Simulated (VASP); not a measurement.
**Input and output of a VASP PBE single-point calculation on TlF (strained measured structure)**

INCAR

```
LWAVE = .FALSE.
LELF = .TRUE.
IBRION = -1
NBANDS = 17
LASPH = .TRUE.
ISIF = 2
PREC = Accurate
SIGMA = 0.02
ISMEAR = -1
LCHARG = .TRUE.
ENCUT = 520
EDIFF = 1E-7
NSW = 0
LREAL = .FALSE.
GGA = PE
NELM = 120
```

KPOINTS

```
KPOINTS created by Atomic Simulation Environment
0
Gamma
8 8 8
0 0 0
```

KPOINTS_OPT

```
special points
9
Reciprocal
0.0000000000 0.0000000000 0.0000000000 1
0.5000313628 0.5000156814 0.0000156814 1
0.5000313628 0.2500156814 -0.2499843186 1
0.0000313638 0.0000156819 -0.4999843181 1
0.0000000000 -0.5000000000 -0.5000000000 1
0.0000156774 -0.3750277804 -0.6249565422 1
0.0000470502 0.3750591442 -0.3750120940 1
0.2499758114 0.5000235248 -0.2500477134 1
0.2499444387 -0.2500633998 -0.4999921615 1
```

POSCAR

```
Tl F
 1.0000000000000000
     0.0000000000000000    2.8081946606999999    2.8083708175000002
     2.8078827117000000    0.0000000000000000    2.8083708175000002
     2.8078827117000000    2.8081946606999999    0.0000000000000000
 Tl  F
   1   1
Cartesian
  0.0000000000000000  0.0000000000000000  0.0000000000000000
  2.8078827117000000  2.8081946606999999  2.8083708175000002
```

VASP ran with the recommended PBE PAW datasets (20 valence electrons in the cell).

Command

```
mpirun -np 1 vasp_std
```

From OUTCAR

```
k-points           NKPTS =     95   k-points in BZ     NKDIM =     95   number of bands    NBANDS=     17

   NELECT =      20.0000    total number of electrons

   dimension x,y,z NGX =    30 NGY =   30 NGZ =   30
   dimension x,y,z NGXF=    60 NGYF=   60 NGZF=   60

  energy-cutoff  :      520.00
  volume of cell :       44.29
      direct lattice vectors                 reciprocal lattice vectors
     0.000000000  2.808194661  2.808370818    -0.178070116  0.178050335  0.178039167
     2.807882712  0.000000000  2.808370818     0.178070116 -0.178050335  0.178039167
     2.807882712  2.808194661  0.000000000     0.178070116  0.178050335 -0.178039167

 k-points in reciprocal lattice and weights: KPOINTS created by Atomic Simulation Env
   0.00000000  0.00000000  0.00000000       0.002
   0.12500000 -0.00000000  0.00000000       0.016
   0.25000000 -0.00000000  0.00000000       0.016
   0.37500000  0.00000000  0.00000000       0.016
   0.50000000 -0.00000000  0.00000000       0.008
   0.12500000  0.12500000  0.00000000       0.004
   0.25000000  0.12500000  0.00000000       0.016
   0.37500000  0.12500000  0.00000000       0.016
   ...

 E-fermi :   2.5104

 k-point     1 :       0.0000    0.0000    0.0000
  band No.  band energies     occupation
      1     -18.7380      2.00000
      2      -7.2983      2.00000
      3      -7.2983      2.00000
      4      -7.2983      2.00000
      5      -7.1838      2.00000
      6      -7.1836      2.00000
      7      -2.6666      2.00000
      8      -0.2424      2.00000
      9      -0.2421      2.00000
     10      -0.2419      2.00000
     11      11.8340      0.00000
     12      11.8348      0.00000
     13      11.8363      0.00000
     14      14.4696      0.00000
     15      15.3774      0.00000
     16      15.3775      0.00000
     17      15.3777      0.00000

 k-point     2 :       0.1250   -0.0000    0.0000
  band No.  band energies     occupation
      1     -18.7280      2.00000
      2      -7.3006      2.00000
      3      -7.2870      2.00000
      4      -7.2870      2.00000
      5      -7.1927      2.00000
      6      -7.1926      2.00000
      7      -2.7183      2.00000
      8      -0.2089      2.00000
      9      -0.2087      2.00000
     10       0.0031      2.00000
     11      10.0456      0.00000
     12      11.3648      0.00000
     13      11.3662      0.00000
     14      13.7966      0.00000
     15      15.8070      0.00000
     16      15.8071      0.00000
     17      16.6792      0.00000

 k-point     3 :       0.2500   -0.0000    0.0000
  band No.  band energies     occupation
      1     -18.7050      2.00000
      2      -7.3113      2.00000
      3      -7.2853      2.00000
      4      -7.2852      2.00000
      5      -7.1882      2.00000
      6      -7.1882      2.00000
      7      -2.7855      2.00000
      8      -0.1270      2.00000
      9      -0.1269      2.00000
     10       0.6368      2.00000
     11       7.4632      0.00000
     12      10.4948      0.00000
     13      10.4964      0.00000
     14      13.4739      0.00000
     15      16.5965      0.00000
     16      16.5968      0.00000
     17      17.6282      0.00000

 k-point     4 :       0.3750    0.0000    0.0000
  band No.  band energies     occupation
      1     -18.6820      2.00000
      2      -7.3289      2.00000
      3      -7.3123      2.00000
      4      -7.3122      2.00000
      5      -7.1539      2.00000
      6      -7.1538      2.00000
      7      -2.7900      2.00000
      8      -0.0429      2.00000
      9      -0.0429      2.00000
     10       1.4998      2.00000
     11       5.3294      0.00000
     12       9.8050      0.00000
     13       9.8067      0.00000
     14      13.4737      0.00000
     15      17.2068      0.00000
     16      17.2079      0.00000
     17      17.3271      0.00000

 k-point     5 :       0.5000   -0.0000    0.0000
  band No.  band energies     occupation
      1     -18.6728      2.00000
      2      -7.3382      2.00000
      3      -7.3263      2.00000
      4      -7.3262      2.00000
      5      -7.1365      2.00000
      6      -7.1364      2.00000
      7      -2.7764      2.00000
      8      -0.0074      2.00000
      9      -0.0073      2.00000
     10       2.1298      2.00000
     11       4.2591      0.00000
     12       9.5500      0.00000
     13       9.5517      0.00000
     14      13.5452      0.00000
     15      16.9902      0.00000
     16      17.4193      0.00000
     17      17.4208      0.00000

 k-point     6 :       0.1250    0.1250    0.0000
  band No.  band energies     occupation
      1     -18.7253      2.00000
      2      -7.3121      2.00000
      3      -7.2745      2.00000
      4      -7.2745      2.00000
      5      -7.2177      2.00000
      6      -7.1729      2.00000
      7      -2.7046      2.00000
      8      -0.2767      2.00000
      9      -0.2764      2.00000
     10       0.1825      2.00000
     11       9.9771      0.00000
     12      11.0425      0.00000
     13      11.0436      0.00000
     14      13.1815      0.00000
     15      16.7046      0.00000
     16      16.7048      0.00000
     17      17.2238      0.00000

 k-point     7 :       0.2500    0.1250    0.0000
  band No.  band energies     occupation
      1     -18.7082      2.00000
      2      -7.3196      2.00000
      3      -7.2687      2.00000
      4      -7.2569      2.00000
      5      -7.2239      2.00000
      6      -7.1630      2.00000
      7      -2.7069      2.00000
      8      -0.2716      2.00000
      9      -0.2377      2.00000
     10       0.6306      2.00000
     11       8.0580      0.00000
     12      10.1343      0.00000
     13      10.3789      0.00000
     14      13.3500      0.00000
     15      16.3997      0.00000
     16      17.7053      0.00000
     17      18.2574      0.00000

 k-point     8 :       0.3750    0.1250    0.0000
  band No.  band energies     occupation
      1     -18.6866      2.00000
      2      -7.3235      2.00000
      3      -7.2927      2.00000
      4      -7.2719      2.00000
      5      -7.1879      2.00000
      6      -7.1405      2.00000
      7      -2.6792      2.00000
      8      -0.1953      2.00000
      9      -0.1691      2.00000
     10       1.2569      2.00000
     11       6.0618      0.00000
     12       9.2600      0.00000
     13       9.7827      0.00000
     14      13.9045      0.00000
     15      16.2946      0.00000
     16      18.0397      0.00000
     17      18.3457      0.00000

 k-point     9 :       0.5000    0.1250    0.0000
  band No.  band energies     occupation
      1     -18.6733      2.00000
      2      -7.3284      2.00000
      3      -7.3033      2.00000
      4      -7.2964      2.00000
      5      -7.1519      2.00000
      6      -7.1332      2.00000
      7      -2.6426      2.00000
      8      -0.1871      2.00000
      9      -0.0900      2.00000
     10       1.8922      2.00000
     11       4.7575      0.00000
     12       8.7714      0.00000
     13       9.4956      0.00000
     14      14.3585      0.00000
     15      16.0277      0.00000
     16      17.7800      0.00000
     17      18.7526      0.00000

 k-point    10 :      -0.3750    0.1250    0.0000
  band No.  band energies     occupation
      1     -18.6757      2.00000
      2      -7.3216      2.00000
      3      -7.3010      2.00000
      4      -7.2998      2.00000
      5      -7.1611      2.00000
      6      -7.1363      2.00000
      7      -2.6603      2.00000
      8      -0.2750      2.00000
      9      -0.0192      2.00000
     10       1.7880      2.00000
     11       5.0282      0.00000
     12       8.7243      0.00000
     13       9.6418      0.00000
     14      14.6027      0.00000
     15      16.0262      0.00000
     16      17.1703      0.00000
     17      19.1216      0.00000

 k-point    11 :      -0.2500    0.1250   -0.0000
  band No.  band energies     occupation
      1     -18.6929      2.00000
      2      -7.3068      2.00000
      3      -7.2897      2.00000
      4      -7.2788      2.00000
      5      -7.2119      2.00000
      6      -7.1468      2.00000
      7      -2.7177      2.00000
      8      -0.3423      2.00000
      9      -0.0267      2.00000
     10       1.0875      2.00000
     11       6.6624      0.00000
     12       9.1154      0.00000
     13      10.2094      0.00000
     14      14.5587      0.00000
     15      16.3230      0.00000
     16      16.3721      0.00000
     17      18.7726      0.00000

 ...

  Total        0.3030060      0.3018740      0.3012417      0.0000000      0.0000000      0.0000000
  in kB       10.9615307     10.9205803     10.8977037      0.0000000      0.0000000      0.0000000
  external PRESSURE =      10.9266049 kB  Pullay stress =       0.0000000 kB

 POSITION                                       TOTAL-FORCE (eV/Angst)
 -----------------------------------------------------------------------------------
      0.00000      0.00000      0.00000         0.000000      0.000000      0.000000
      2.80788      2.80819      2.80837         0.000000      0.000000     -0.000000
 -----------------------------------------------------------------------------------
    total drift:                                0.000000      0.000000      0.000000

  FREE ENERGIE OF THE ION-ELECTRON SYSTEM (eV)
  ---------------------------------------------------
  free  energy   TOTEN  =        -7.4503265920 eV

  energy  without entropy=       -7.4503265920  energy(sigma->0) =       -7.45032659
```

* gap between bands v and c: 2.13 eV
* least direct gap: 2.13 eV
* pressure: 1.1 GPa

Band v is the last that the valence electrons fill when counted band by band, and c is the next.

The run took about 74 s on one core of a shared host (Intel Xeon Platinum 8488C) and held 0.25 GiB at most.
